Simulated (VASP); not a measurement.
# YbZnPb (P6_3mc) in VASP: notebook

YbZnPb is run at these levels: PBEsol; tasks: single point.

Program: VASP 6.6.1. These are calculated values, not measurements. Logs are shortened: lines on timing, memory, paths and dates and some standing lists are left out, and cuts for length are marked.

### 1 The cell of the first run

The structure is hexagonal, space group P6_3mc (No. 186). Conventional cell: a = 4.756 Å, b = 4.756 Å, c = 7.578 Å, α = 90.00°, β = 90.00°, γ = 120.00°. Within 4.1 Å of Yb (site symmetry 3m) lie 6 Zn at 3.08 to 3.64 Å and 6 Pb at 3.20 to 3.49 Å and 2 Yb at 3.79 Å. Within 3.8 Å of Zn (site symmetry 3m) lie 4 Pb at 2.85 to 3.03 Å and 6 Yb at 3.08 to 3.64 Å. Within 3.8 Å of Pb (site symmetry 3m) lie 4 Zn at 2.85 to 3.03 Å and 6 Yb at 3.20 to 3.49 Å.

### 2 Single point, PBEsol

Input file INCAR:

```
SYSTEM = YbZnPb
PREC = Accurate
ENCUT = 520
EDIFF = 1E-6
ISMEAR = 1
SIGMA = 0.05
LREAL = .False.
LASPH = .True.
NELM = 60
ALGO = Normal
ISIF = 2
LWAVE = .False.
LCHARG = .False.
GGA = PS
NBANDS = 59
```

Input file KPOINTS:

```
Automatic mesh
0
Gamma
  3 3 2
  0 0 0
```

Input file POSCAR:

```
YbZnPb
1.0
    4.7557198600      0.0000000000      0.0000000000
   -2.3778599300      4.1185742100      0.0000000000
    0.0000000000      0.0000000000      7.5782400000
Yb Zn Pb
2 2 2
Direct
    0.0000000000      0.0000000000      0.7576620000
    0.0000000000      0.0000000000      0.2576620000
    0.6666666667      0.3333333333      0.9414740000
    0.3333333333      0.6666666667      0.4414740000
    0.6666666667      0.3333333333      0.5418640000
    0.3333333333      0.6666666667      0.0418640000
```

Potentials or basis: VASP PAW PBE potentials, release 64 (Yb, Zn, Pb_d).

Launch:

```sh
> cat potpaw_PBE.64/Yb/POTCAR potpaw_PBE.64/Zn/POTCAR potpaw_PBE.64/Pb_d/POTCAR > POTCAR
> mpirun -np 1 vasp_std > vasp.out
```

OUTCAR:

```text
SYSTEM = YbZnPb
   PREC = Accurate
   ENCUT = 520
   EDIFF = 1E-6
   ISMEAR = 1
   LREAL = .False.
   LASPH = .True.
   NELM = 60
   ISIF = 2
   GGA = PS

 ion  position               nearest neighbor table
   1  0.000  0.000  0.758-   3 3.08   3 3.08   3 3.08   5 3.20   5 3.20   5 3.20   6 3.49   6 3.49
                             6 3.49   2 3.79   2 3.79
   2  0.000  0.000  0.258-   4 3.08   4 3.08   4 3.08   6 3.20   6 3.20   6 3.20   5 3.49   5 3.49
                             5 3.49   1 3.79   1 3.79
   3  0.667  0.333  0.941-   6 2.85   6 2.85   6 2.85   5 3.03   1 3.08   1 3.08   1 3.08
   4  0.333  0.667  0.441-   5 2.85   5 2.85   5 2.85   6 3.03   2 3.08   2 3.08   2 3.08
   5  0.667  0.333  0.542-   4 2.85   4 2.85   4 2.85   3 3.03   1 3.20   1 3.20   1 3.20   2 3.49
                             2 3.49   2 3.49
   6  0.333  0.667  0.042-   3 2.85   3 2.85   3 2.85   4 3.03   2 3.20   2 3.20   2 3.20   1 3.49
                             1 3.49   1 3.49

  LATTYP: Found a hexagonal cell.
 ALAT       =     4.7557198600
 C/A-ratio  =     1.5935000848

  Lattice vectors:

 A1 = (   4.7557198600,   0.0000000000,   0.0000000000)
 A2 = (  -2.3778599300,   4.1185742100,   0.0000000000)
 A3 = (   0.0000000000,   0.0000000000,   7.5782400000)

Analysis of symmetry for initial positions (statically):
=====================================================================
 Subroutine PRICEL returns:
 Original cell was already a primitive cell.

 Routine SETGRP: Setting up the symmetry group for a
 hexagonal supercell.

 Subroutine GETGRP returns: Found 12 space group operations
 (whereof  6 operations were pure point group operations)
 out of a pool of 24 trial point group operations.

The static configuration has the point symmetry C_3v.
 The point group associated with its full space group is C_6v.

Analysis of symmetry for dynamics (positions and initial velocities):
=====================================================================
 Subroutine PRICEL returns:
 Original cell was already a primitive cell.

 Routine SETGRP: Setting up the symmetry group for a
 hexagonal supercell.

 Subroutine GETGRP returns: Found 12 space group operations
 (whereof  6 operations were pure point group operations)
 out of a pool of 24 trial point group operations.

The dynamic configuration has the point symmetry C_3v.
 The point group associated with its full space group is C_6v.

 Subroutine INISYM returns: Found 12 space group operations
 (whereof  6 operations are pure point group operations),
 and found     1 'primitive' translations

----------------------------------------------------------------------------------------

                                     Primitive cell

  volume of cell :     148.4334

  direct lattice vectors                    reciprocal lattice vectors
     4.755719860  0.000000000  0.000000000     0.210273109  0.121401236  0.000000000
    -2.377859930  4.118574210  0.000000000     0.000000000  0.242802472  0.000000000
     0.000000000  0.000000000  7.578240000     0.000000000  0.000000000  0.131956760

  length of vectors
     4.755719860  4.755719858  7.578240000     0.242802472  0.242802472  0.131956760

  position of ions in fractional coordinates (direct lattice)
     0.000000000  0.000000000  0.757662000
     0.000000000  0.000000000  0.257662000
     0.666666667  0.333333333  0.941474000
     0.333333333  0.666666667  0.441474000
     0.666666667  0.333333333  0.541864000
     0.333333333  0.666666667  0.041864000

  ion indices of the primitive-cell ions
   primitive index   ion index
                 1           1
                 2           2
                 3           3
                 4           4
                 5           5
                 6           6

----------------------------------------------------------------------------------------

 KPOINTS: Automatic mesh

Automatic generation of k-mesh.
 Grid dimensions read from file:
 generate k-points for:    3    3    2

 Generating k-lattice:

  Cartesian coordinates                     Fractional coordinates (reciprocal lattice)
     0.070091036  0.040467079  0.000000000     0.333333333  0.000000000  0.000000000
     0.000000000  0.080934157  0.000000000     0.000000000  0.333333333  0.000000000
     0.000000000  0.000000000  0.065978380     0.000000000  0.000000000  0.500000000

  Length of vectors
     0.080934157  0.080934157  0.065978380

  Shift w.r.t. Gamma in fractional coordinates (k-lattice)
     0.000000000  0.000000000  0.000000000

 Subroutine IBZKPT returns following result:
 ===========================================

 Found      6 irreducible k-points:

 Following reciprocal coordinates:
            Coordinates               Weight
  0.000000  0.000000  0.000000      1.000000
  0.333333  0.000000  0.000000      6.000000
  0.333333  0.333333  0.000000      2.000000
  0.000000  0.000000  0.500000      1.000000
  0.333333  0.000000  0.500000      6.000000
  0.333333  0.333333  0.500000      2.000000
   k-points           NKPTS =      6   k-points in BZ     NKDIM =      6   number of bands    NBANDS=     59
   number of dos      NEDOS =    301   number of ions     NIONS =      6
   total plane-waves  NPLWV =  72576
   dimension x,y,z NGX =    36 NGY =   36 NGZ =   56
   dimension x,y,z NGXF=    72 NGYF=   72 NGZF=  112
   ions per type =               2   2   2
   NGX,Y,Z   is equivalent  to a cutoff of  12.58, 12.58, 12.28 a.u.
   NGXF,Y,Z  is equivalent  to a cutoff of  25.17, 25.17, 24.57 a.u.
 SYSTEM =  YbZnPb
   PREC   = accura    normal or accurate (medium, high low for compatibility)
   ISTART =      0    job   : 0-new  1-cont  2-samecut
   ICHARG =      2    charge: 1-file 2-atom 10-const
   ISPIN  =      1    spin polarized calculation?
   LNONCOLLINEAR =      F non collinear calculations
   LSORBIT =      F    spin-orbit coupling
   LASPH  =      T    aspherical Exc in radial PAW
   ENCUT  =  520.0 eV  38.22 Ry    6.18 a.u.   8.84  8.84 14.09*2*pi/ulx,y,z
   NELM   =     60;   NELMIN=  2; NELMDL= -5     # of ELM steps
   EDIFF  = 0.1E-05   stopping-criterion for ELM
   LREAL  =      F    real-space projection
   EDIFFG = 0.1E-04   stopping-criterion for IOM
   NSW    =      0    number of steps for IOM
   IBRION =     -1    ionic relax: 0-MD 1-quasi-New 2-CG
   NFREE  =      0    steps in history (QN), initial steepest desc. (CG)
   ISIF   =      2    stress and relaxation
   ISYM   =      2    0-nonsym 1-usesym 2-fastsym
   POTIM  = 0.5000    time-step for ionic-motion
   TEBEG  =    0.0;   TEEND  =   0.0 temperature during run
   PSTRESS=    0.0 pullay stress
   NELECT =     100.0000    total number of electrons
   NUPDOWN=      -1.0000    fix difference up-down
   EMIN   =  10.00;   EMAX   =-10.00  energy-range for DOS
   EFERMI =   0.00;   METHOD = LEGACY
   ISMEAR =     1;   SIGMA  =   0.05  broadening in eV -4-tet -1-fermi 0-gaus
   EFERMI_NEDOS =   21; number of points for ismear=-14 and -15
   IALGO  =     38    algorithm
   IMIX   =      4    mixing-type and parameters
     AMIX     =   0.40;   BMIX     =  1.00
     AMIX_MAG =   1.60;   BMIX_MAG =  1.00
  volume/ion in A,a.u.               =      24.74       166.95
  Fermi-wavevector in a.u.,A,eV,Ry     =   1.435151  2.712043 28.023362  2.059659
  Thomas-Fermi vector in A             =   2.554481
   LORBIT       =      0    0 simple, 1 ext, 2 COOP (PROOUT), +10 PAW based schemes
   GGA     = PS    functional components
   LHFCALC =     F    Hartree Fock is set to
   AEXX    =    0.0000 exact exchange contribution
   IVDW    =     0    specifies the selected vdW correction
   LEPSILON=     F    determine dielectric tensor
   LRPA    =     F    only Hartree local field effects (RPA)
 non-spin polarized calculation
 Methfessel and Paxton  Order N= 1 SIGMA  =   0.05
  energy-cutoff  :      520.00
  volume of cell :      148.43
 maximum number of plane-waves:      4014
 NGX is ok and might be reduce to    36
   NGX = 17   NGY = 17   NGZ = 29

 number of electron     100.0000000 magnetization

 number of electron      99.9999985 magnetization

 Free energy of the ion-electron system (eV)
  ---------------------------------------------------
  ext. energy  EPLUGINS =         0.00000000
  ---------------------------------------------------
  free energy    TOTEN  =       -20.89370825 eV

  energy without entropy =      -20.88980394  energy(sigma->0) =      -20.89240682

 E-fermi :   4.3137     XC(G=0): -10.6678

 val. band max:        4.2279448807   @ k =   0.0000   0.0000   0.0000
 cond. band min:       4.3239590044   @ k =   0.3333   0.0000   0.0000
 fundamental gap:      0.0960141236
 Fermi energy:         4.3137175483

 k-point     1 :       0.0000    0.0000    0.0000
  band No.  band energies     occupation
      1     -47.3626      2.00000
      2     -47.3584      2.00000
      3     -19.8075      2.00000
      4     -19.7325      2.00000
      5     -19.7325      2.00000
      6     -19.7156      2.00000
[... 51 lines left out ...]
     58       7.8574      0.00000
     59       7.8580      0.00000

 k-point     2 :       0.3333    0.0000    0.0000
  band No.  band energies     occupation
      1     -47.3624      2.00000
      2     -47.3583      2.00000
      3     -19.8026      2.00000
      4     -19.7511      2.00000
      5     -19.7356      2.00000
      6     -19.7300      2.00000
[... 51 lines left out ...]
     58       8.2574      0.00000
     59       8.5525      0.00000

 k-point     3 :       0.3333    0.3333    0.0000
  band No.  band energies     occupation
      1     -47.3623      2.00000
      2     -47.3582      2.00000
      3     -19.8002      2.00000
      4     -19.7488      2.00000
      5     -19.7488      2.00000
      6     -19.7300      2.00000
[... 51 lines left out ...]
     58       7.8982      0.00000
     59       9.0309      0.00000

 k-point     4 :       0.0000    0.0000    0.5000
  band No.  band energies     occupation
      1     -47.3605      2.00000
      2     -47.3605      2.00000
      3     -19.7288      2.00000
      4     -19.7288      2.00000
      5     -19.7241      2.00000
      6     -19.7241      2.00000
[... 51 lines left out ...]
     58       6.9890      0.00000
     59       9.1172      0.00000

 k-point     5 :       0.3333    0.0000    0.5000
  band No.  band energies     occupation
      1     -47.3603      2.00000
      2     -47.3603      2.00000
      3     -19.7407      2.00000
      4     -19.7407      2.00000
      5     -19.7280      2.00000
      6     -19.7280      2.00000
[... 51 lines left out ...]
     58       8.0797      0.00000
     59       8.6336      0.00000

 k-point     6 :       0.3333    0.3333    0.5000
  band No.  band energies     occupation
      1     -47.3602      2.00000
      2     -47.3602      2.00000
      3     -19.7413      2.00000
      4     -19.7413      2.00000
      5     -19.7374      2.00000
      6     -19.7374      2.00000
[... 51 lines left out ...]
     58       8.2357      0.00000
     59       8.8502      0.00000

------------------------ aborting loop because EDIFF is reached ----------------------------------------

  FORCE on cell =-STRESS in cart. coord.  units (eV):
  Direction    XX          YY          ZZ          XY          YZ          ZX
  --------------------------------------------------------------------------------------
  -------------------------------------------------------------------------------------
  Total       -1.6287962     -1.6287962     -4.3630250      0.0000000      0.0000000      0.0000000
  in kB      -17.5810908    -17.5810907    -47.0941289      0.0000000      0.0000000      0.0000000
  external PRESSURE =     -27.4187701 kB  Pullay stress =       0.0000000 kB

 VOLUME and BASIS-vectors are now :
 -----------------------------------------------------------------------------
  energy-cutoff  :      520.00
  volume of cell :      148.43
      direct lattice vectors                 reciprocal lattice vectors
     4.755719860  0.000000000  0.000000000     0.210273109  0.121401236  0.000000000
    -2.377859930  4.118574210  0.000000000     0.000000000  0.242802472  0.000000000
     0.000000000  0.000000000  7.578240000     0.000000000  0.000000000  0.131956760

 POSITION                                       TOTAL-FORCE (eV/Angst)
 -----------------------------------------------------------------------------------
      0.00000      0.00000      5.74174        -0.000000     -0.000000      0.092203
      0.00000      0.00000      1.95262        -0.000000     -0.000000      0.092203
      2.37786      1.37286      7.13472         0.000000      0.000000      0.075807
     -0.00000      2.74572      3.34560         0.000000      0.000000      0.075807
      2.37786      1.37286      4.10638        -0.000000      0.000000     -0.168011
     -0.00000      2.74572      0.31726        -0.000000      0.000000     -0.168011
 -----------------------------------------------------------------------------------
    total drift:                               -0.000000     -0.000000     -0.000087

  FREE ENERGIE OF THE ION-ELECTRON SYSTEM (eV)
  ---------------------------------------------------
  free  energy   TOTEN  =       -20.8937082539 eV

  energy  without entropy=      -20.8898039414  energy(sigma->0) =      -20.89240682
```

Run time: 5.3 min. Hardware: 1 thread of Intel Xeon 6975P-C, shared host; peak memory 0.28 GiB.

Results:

* Free energy: -20.8937 eV
* Pressure: -2.7 GPa
* Largest force: 0.168 eV/Å
* Band gap on the k mesh: zero (bands 50 and 51 overlap by 0.27 eV)

Forces in eV/Å, atoms in the order of the input:
```
Yb   0.000  0.000  0.092
Yb   0.000  0.000  0.092
Zn   0.000  0.000  0.076
Zn   0.000  0.000  0.076
Pb   0.000  0.000 -0.168
Pb   0.000  0.000 -0.168
```

Caveat: the k points lie up to 0.51 Å⁻¹ apart, so energies, pressures and gaps hold an error of the mesh; the PAW data sets were made with another functional, which shifts forces and pressure a little; spin-orbit coupling is left out, which moves the levels of the heavy elements; without U or exact exchange the f levels are misplaced, which can shift volumes.

### 3 Single point, PBEsol

Input file INCAR:

```
ALGO = Normal ; EDIFF = 1E-6
ENCUT = 520 ; GGA = PS
ISIF = 2 ; ISMEAR = 1
LASPH = T ; LCHARG = F
LREAL = F ; LWAVE = F
NBANDS = 59 ; NELM = 80
PREC = Accurate ; SIGMA = 0.05
```

Input file KPOINTS:

```
k-points
0
Gamma
  4 4 3
```

POSCAR is that of step 2.

Potentials or basis: VASP PAW PBE potentials, release 64 (Yb, Zn, Pb_d).

Launch:

```sh
> cat potpaw_PBE.64/Yb/POTCAR potpaw_PBE.64/Zn/POTCAR potpaw_PBE.64/Pb_d/POTCAR > POTCAR
> mpirun -np 1 vasp_std > vasp.out
```

Run time: 6.4 min. Hardware: 1 thread of Intel Xeon 6975P-C, shared host; peak memory 0.3 GiB.

Results (log left out):

- Free energy: -21.1249 eV
- Pressure: -2.3 GPa
- Largest force: 0.261 eV/Å
- Band gap on the k mesh: zero (bands 50 and 51 overlap by 0.53 eV)

Forces on the atoms (eV/Å):
```
Yb   0.000  0.000  0.115
Yb   0.000  0.000  0.115
Zn   0.000  0.000  0.146
Zn   0.000  0.000  0.146
Pb   0.000  0.000 -0.261
Pb   0.000  0.000 -0.261
```

Stress tensor (GPa, compression positive):
```
-1.86  0.00  0.00
 0.00 -1.86  0.00
 0.00  0.00 -3.08
```

Levels at points of the mesh, in eV from the Fermi level:
| k point | band 46 | band 47 | band 48 | band 49 | band 50 | band 51 | band 52 | band 53 | band 54 | band 55 |
| --- | --- | --- | --- | --- | --- | --- | --- | --- | --- | --- |
| (0.00, 0.00, 0.00) | -0.39 | -0.39 | -0.18 | 0.06 | 0.20 | 0.95 | 0.95 | 0.95 | 0.95 | 1.67 |
| (0.50, 0.00, 0.00) | -0.41 | -0.41 | -0.40 | -0.39 | -0.33 | -0.33 | 1.08 | 2.22 | 2.47 | 2.66 |

Caveat: the k points lie up to 0.38 Å⁻¹ apart, so energies, pressures and gaps hold an error of the mesh; the PAW data sets were made with another functional, which shifts forces and pressure a little; spin-orbit coupling is left out, which moves the levels of the heavy elements; without U or exact exchange the f levels are misplaced, which can shift volumes. Spin polarisation is off, so any magnetic state and its effect on volume and gap are missing.
